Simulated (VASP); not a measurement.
# Cs2KCrF6 (Fm-3m) in VASP: single point with PBE+U

Aim: the single point of Cs2KCrF6 with PBE+U.

Everything below comes from runs of VASP 6.6.1. Logs are shortened: lines on timing, memory, paths and dates and some standing lists are left out, and cuts for length are marked.

## 1. The structure

It takes space group Fm-3m (No. 225, cubic). The conventional cell has a = 9.014 Å, b = 9.014 Å, c = 9.014 Å, α = 90.00°, β = 90.00°, γ = 90.00°. Around K (site symmetry m-3m) lie 6 F at 2.57 Å. Cr (site symmetry m-3m) is surrounded by 6 F at 1.94 Å. F (site symmetry 4mm) is surrounded by 1 Cr at 1.94 Å. Around Cs (site symmetry -43m) lie 12 F at 3.20 Å.

## 2. Single point, PBE+U

File INCAR:

```
PREC = Accurate
ENCUT = 520
EDIFF = 1E-6
ISMEAR = -5
SIGMA = 0.1
LREAL = F
LASPH = T
NELM = 150
ALGO = Normal
ISIF = 2
LWAVE = F
LCHARG = F
LMAXMIX = 4
LDAU = T
LDAUTYPE = 2
LDAUL = -1 2 -1 -1
LDAUU = 0 1.03 0 0
LDAUJ = 0 0 0 0
LDAUPRINT = 1
GGA = PE
NBANDS = 52
```

File KPOINTS:

```
Automatic mesh
0
Gamma
  5 5 5
```

File POSCAR:

```
Cs2KCrF6
1.0
    0.0000000000      4.5070238800      4.5070238800
    4.5070238800      0.0000000000      4.5070238800
    4.5070238800      4.5070238800      0.0000000000
K Cr F Cs
1 1 6 2
Direct
    0.5000000000      0.5000000000      0.5000000000
    0.0000000000      0.0000000000      0.0000000000
    0.7850000000      0.2150000000      0.2150000000
    0.2150000000      0.7850000000      0.2150000000
    0.2150000000      0.7850000000      0.7850000000
    0.7850000000      0.2150000000      0.7850000000
    0.2150000000      0.2150000000      0.7850000000
    0.7850000000      0.7850000000      0.2150000000
    0.2500000000      0.2500000000      0.2500000000
    0.7500000000      0.7500000000      0.7500000000
```

Potentials or basis: VASP PAW PBE potentials, release 64 (K_sv, Cr_pv, F, Cs_sv).

Command:

```sh
> cat potpaw_PBE.64/K_sv/POTCAR potpaw_PBE.64/Cr_pv/POTCAR potpaw_PBE.64/F/POTCAR potpaw_PBE.64/Cs_sv/POTCAR > POTCAR
> mpirun -np 1 vasp_std > vasp.out
```

OUTCAR:

```text
PREC = Accurate
   ENCUT = 520
   EDIFF = 1E-6
   ISMEAR = -5
   LREAL = F
   LASPH = T
   NELM = 150
   ISIF = 2
   GGA = PE

 ion  position               nearest neighbor table
   1  0.500  0.500  0.500-   3 2.57   4 2.57   5 2.57   6 2.57   7 2.57   8 2.57
   2  0.000  0.000  0.000-   3 1.94   4 1.94   5 1.94   6 1.94   7 1.94   8 1.94
   3  0.785  0.215  0.215-   2 1.94   1 2.57
   4  0.215  0.785  0.215-   2 1.94   1 2.57
   5  0.215  0.785  0.785-   2 1.94   1 2.57
   6  0.785  0.215  0.785-   2 1.94   1 2.57
   7  0.215  0.215  0.785-   2 1.94   1 2.57
   8  0.785  0.785  0.215-   2 1.94   1 2.57
   9  0.250  0.250  0.250-
  10  0.750  0.750  0.750-

  LATTYP: Found a face centered cubic cell.
 ALAT       =     9.0140477600

  Lattice vectors:

 A1 = (   0.0000000000,   4.5070238800,   4.5070238800)
 A2 = (   4.5070238800,   0.0000000000,   4.5070238800)
 A3 = (   4.5070238800,   4.5070238800,   0.0000000000)

Analysis of symmetry for initial positions (statically):
=====================================================================
 Subroutine PRICEL returns:
 Original cell was already a primitive cell.

 Routine SETGRP: Setting up the symmetry group for a
 face centered cubic supercell.

 Subroutine GETGRP returns: Found 48 space group operations
 (whereof 48 operations were pure point group operations)
 out of a pool of 48 trial point group operations.

The static configuration has the point symmetry O_h .

Analysis of symmetry for dynamics (positions and initial velocities):
=====================================================================
 Subroutine PRICEL returns:
 Original cell was already a primitive cell.

 Routine SETGRP: Setting up the symmetry group for a
 face centered cubic supercell.

 Subroutine GETGRP returns: Found 48 space group operations
 (whereof 48 operations were pure point group operations)
[... 165 lines left out ...]
  0.0000  0.0000 -0.0000  0.0000  0.2317

 occupancies and eigenvectors

  o =  0.2317  v =  0.0000  0.0000  0.1580  0.0000  0.9874  0.0000  0.0000  0.0000  0.0000  0.0000      0.0000  0.0000  0.0000  0.0000  0.0000  0.0000  0.0000  0.0000  0.0000  0.0000
  o =  0.2317  v =  0.0000  0.0000  0.0000  0.0000  0.0000  0.0000  0.0000  0.1580  0.0000  0.9874      0.0000  0.0000  0.0000  0.0000  0.0000  0.0000  0.0000  0.0000  0.0000  0.0000
  o =  0.2317  v =  0.0000 -0.0000 -0.9874 -0.0000  0.1580  0.0000  0.0000  0.0000  0.0000  0.0000      0.0000  0.0000  0.0000  0.0000  0.0000  0.0000  0.0000  0.0000  0.0000  0.0000
  o =  0.2317  v =  0.0000  0.0000  0.0000  0.0000  0.0000  0.0000 -0.0000 -0.9874 -0.0000  0.1580      0.0000  0.0000  0.0000  0.0000  0.0000  0.0000  0.0000  0.0000  0.0000  0.0000
  o =  0.5180  v =  0.0000  0.0000  0.0000  0.0000  0.0000  0.0000 -0.3188  0.0000  0.9478  0.0000      0.0000  0.0000  0.0000  0.0000  0.0000  0.0000  0.0000  0.0000  0.0000  0.0000
  o =  0.5180  v =  0.0000 -0.3188  0.0000  0.9478  0.0000  0.0000  0.0000  0.0000  0.0000  0.0000      0.0000  0.0000  0.0000  0.0000  0.0000  0.0000  0.0000  0.0000  0.0000  0.0000
  o =  0.5180  v =  0.0000  0.0000  0.0000  0.0000  0.0000  0.0000  0.9478 -0.0000  0.3188 -0.0000      0.0000  0.0000  0.0000  0.0000  0.0000  0.0000  0.0000  0.0000  0.0000  0.0000
  o =  0.5180  v =  0.0000  0.9478 -0.0000  0.3188 -0.0000  0.0000  0.0000  0.0000  0.0000  0.0000      0.0000  0.0000  0.0000  0.0000  0.0000  0.0000  0.0000  0.0000  0.0000  0.0000
  o =  0.5180  v =  1.0000  0.0000  0.0000  0.0000  0.0000  0.0000  0.0000  0.0000  0.0000  0.0000      0.0000  0.0000  0.0000  0.0000  0.0000  0.0000  0.0000  0.0000  0.0000  0.0000
  o =  0.5180  v =  0.0000  0.0000  0.0000  0.0000  0.0000  1.0000  0.0000  0.0000  0.0000  0.0000      0.0000  0.0000  0.0000  0.0000  0.0000  0.0000  0.0000  0.0000  0.0000  0.0000

 number of electron      80.9999981 magnetization

 Free energy of the ion-electron system (eV)
  ---------------------------------------------------
  ext. energy  EPLUGINS =         0.00000000
  ---------------------------------------------------
  free energy    TOTEN  =       -48.08431041 eV

  energy without entropy =      -48.08431041  energy(sigma->0) =      -48.08431041

 E-fermi :   2.5415     XC(G=0):  -9.0873

 val. band max:        2.5408150132   @ k =   0.4000   0.0000   0.0000
 cond. band min:       2.5405568994   @ k =  -0.2000   0.2000   0.0000
 fundamental gap:     -0.0002581138
 Fermi energy:         2.5414787290

 k-point     1 :       0.0000    0.0000    0.0000
  band No.  band energies     occupation
      1     -41.5206      2.00000
      2     -41.5206      2.00000
      3     -41.5206      2.00000
      4     -27.4508      2.00000
      5     -21.5844      2.00000
      6     -21.1495      2.00000
[... 539 lines left out ...]
     51       8.5223      0.00000
     52       8.6324      0.00000

------------------------ aborting loop because EDIFF is reached ----------------------------------------

  FORCE on cell =-STRESS in cart. coord.  units (eV):
  Direction    XX          YY          ZZ          XY          YZ          ZX
  --------------------------------------------------------------------------------------
  -------------------------------------------------------------------------------------
  Total        1.5523514      1.5523514      1.5523514      0.0000000      0.0000000      0.0000000
  in kB       13.5831668     13.5831668     13.5831668      0.0000000      0.0000000      0.0000000
  external PRESSURE =      13.5831668 kB  Pullay stress =       0.0000000 kB

 VOLUME and BASIS-vectors are now :
 -----------------------------------------------------------------------------
  energy-cutoff  :      520.00
  volume of cell :      183.10
      direct lattice vectors                 reciprocal lattice vectors
     0.000000000  4.507023880  4.507023880    -0.110937952  0.110937952  0.110937952
     4.507023880  0.000000000  4.507023880     0.110937952 -0.110937952  0.110937952
     4.507023880  4.507023880  0.000000000     0.110937952  0.110937952 -0.110937952

 POSITION                                       TOTAL-FORCE (eV/Angst)
 -----------------------------------------------------------------------------------
      4.50702      4.50702      4.50702         0.000000      0.000000      0.000000
      0.00000      0.00000      0.00000         0.000000      0.000000      0.000000
      1.93802      4.50702      4.50702        -0.065801      0.000000      0.000000
      4.50702      1.93802      4.50702         0.000000     -0.065801      0.000000
      7.07603      4.50702      4.50702         0.065801      0.000000      0.000000
      4.50702      7.07603      4.50702         0.000000      0.065801      0.000000
      4.50702      4.50702      1.93802         0.000000      0.000000     -0.065801
      4.50702      4.50702      7.07603         0.000000      0.000000      0.065801
      2.25351      2.25351      2.25351         0.000000      0.000000      0.000000
      6.76054      6.76054      6.76054         0.000000      0.000000      0.000000
 -----------------------------------------------------------------------------------
    total drift:                                0.000000      0.000000     -0.000000

  FREE ENERGIE OF THE ION-ELECTRON SYSTEM (eV)
  ---------------------------------------------------
  free  energy   TOTEN  =       -48.0843104100 eV

  energy  without entropy=      -48.0843104100  energy(sigma->0) =      -48.08431041
```

Run time: 3.9 min. Hardware: 1 thread of AMD EPYC 7R43 (Zen 3), shared host; peak memory 0.34 GiB.

What came out:

| Quantity | Value |
| --- | --- |
| Free energy | -48.0843 eV |
| Pressure | 1.4 GPa |
| Largest force | 0.066 eV/Å |
| Band gap on the k mesh | none (metal or under the smearing width) |

Forces on the atoms (eV/Å):
```
K    0.000  0.000  0.000
Cr   0.000  0.000  0.000
F   -0.066  0.000  0.000
F    0.000 -0.066  0.000
F    0.066  0.000  0.000
F    0.000  0.066  0.000
F    0.000  0.000 -0.066
F    0.000  0.000  0.066
Cs   0.000  0.000  0.000
Cs   0.000  0.000  0.000
```

Eigenvalues of the final occupation matrices:
| site | spin | trace | eigenvalues |
| --- | --- | --- | --- |
| site 2 d | 1 | 2.02 | 0.23 0.23 0.52 0.52 0.52 |
| site 2 d | 2 | 2.02 | 0.23 0.23 0.52 0.52 0.52 |

Caveat: an odd number of electrons without spin polarisation forces a metal; a magnetic or distorted state may lie lower; the run has no spin polarisation; U without spin polarisation on a metal has little footing; tetrahedron occupations give inexact forces and stress in metals.
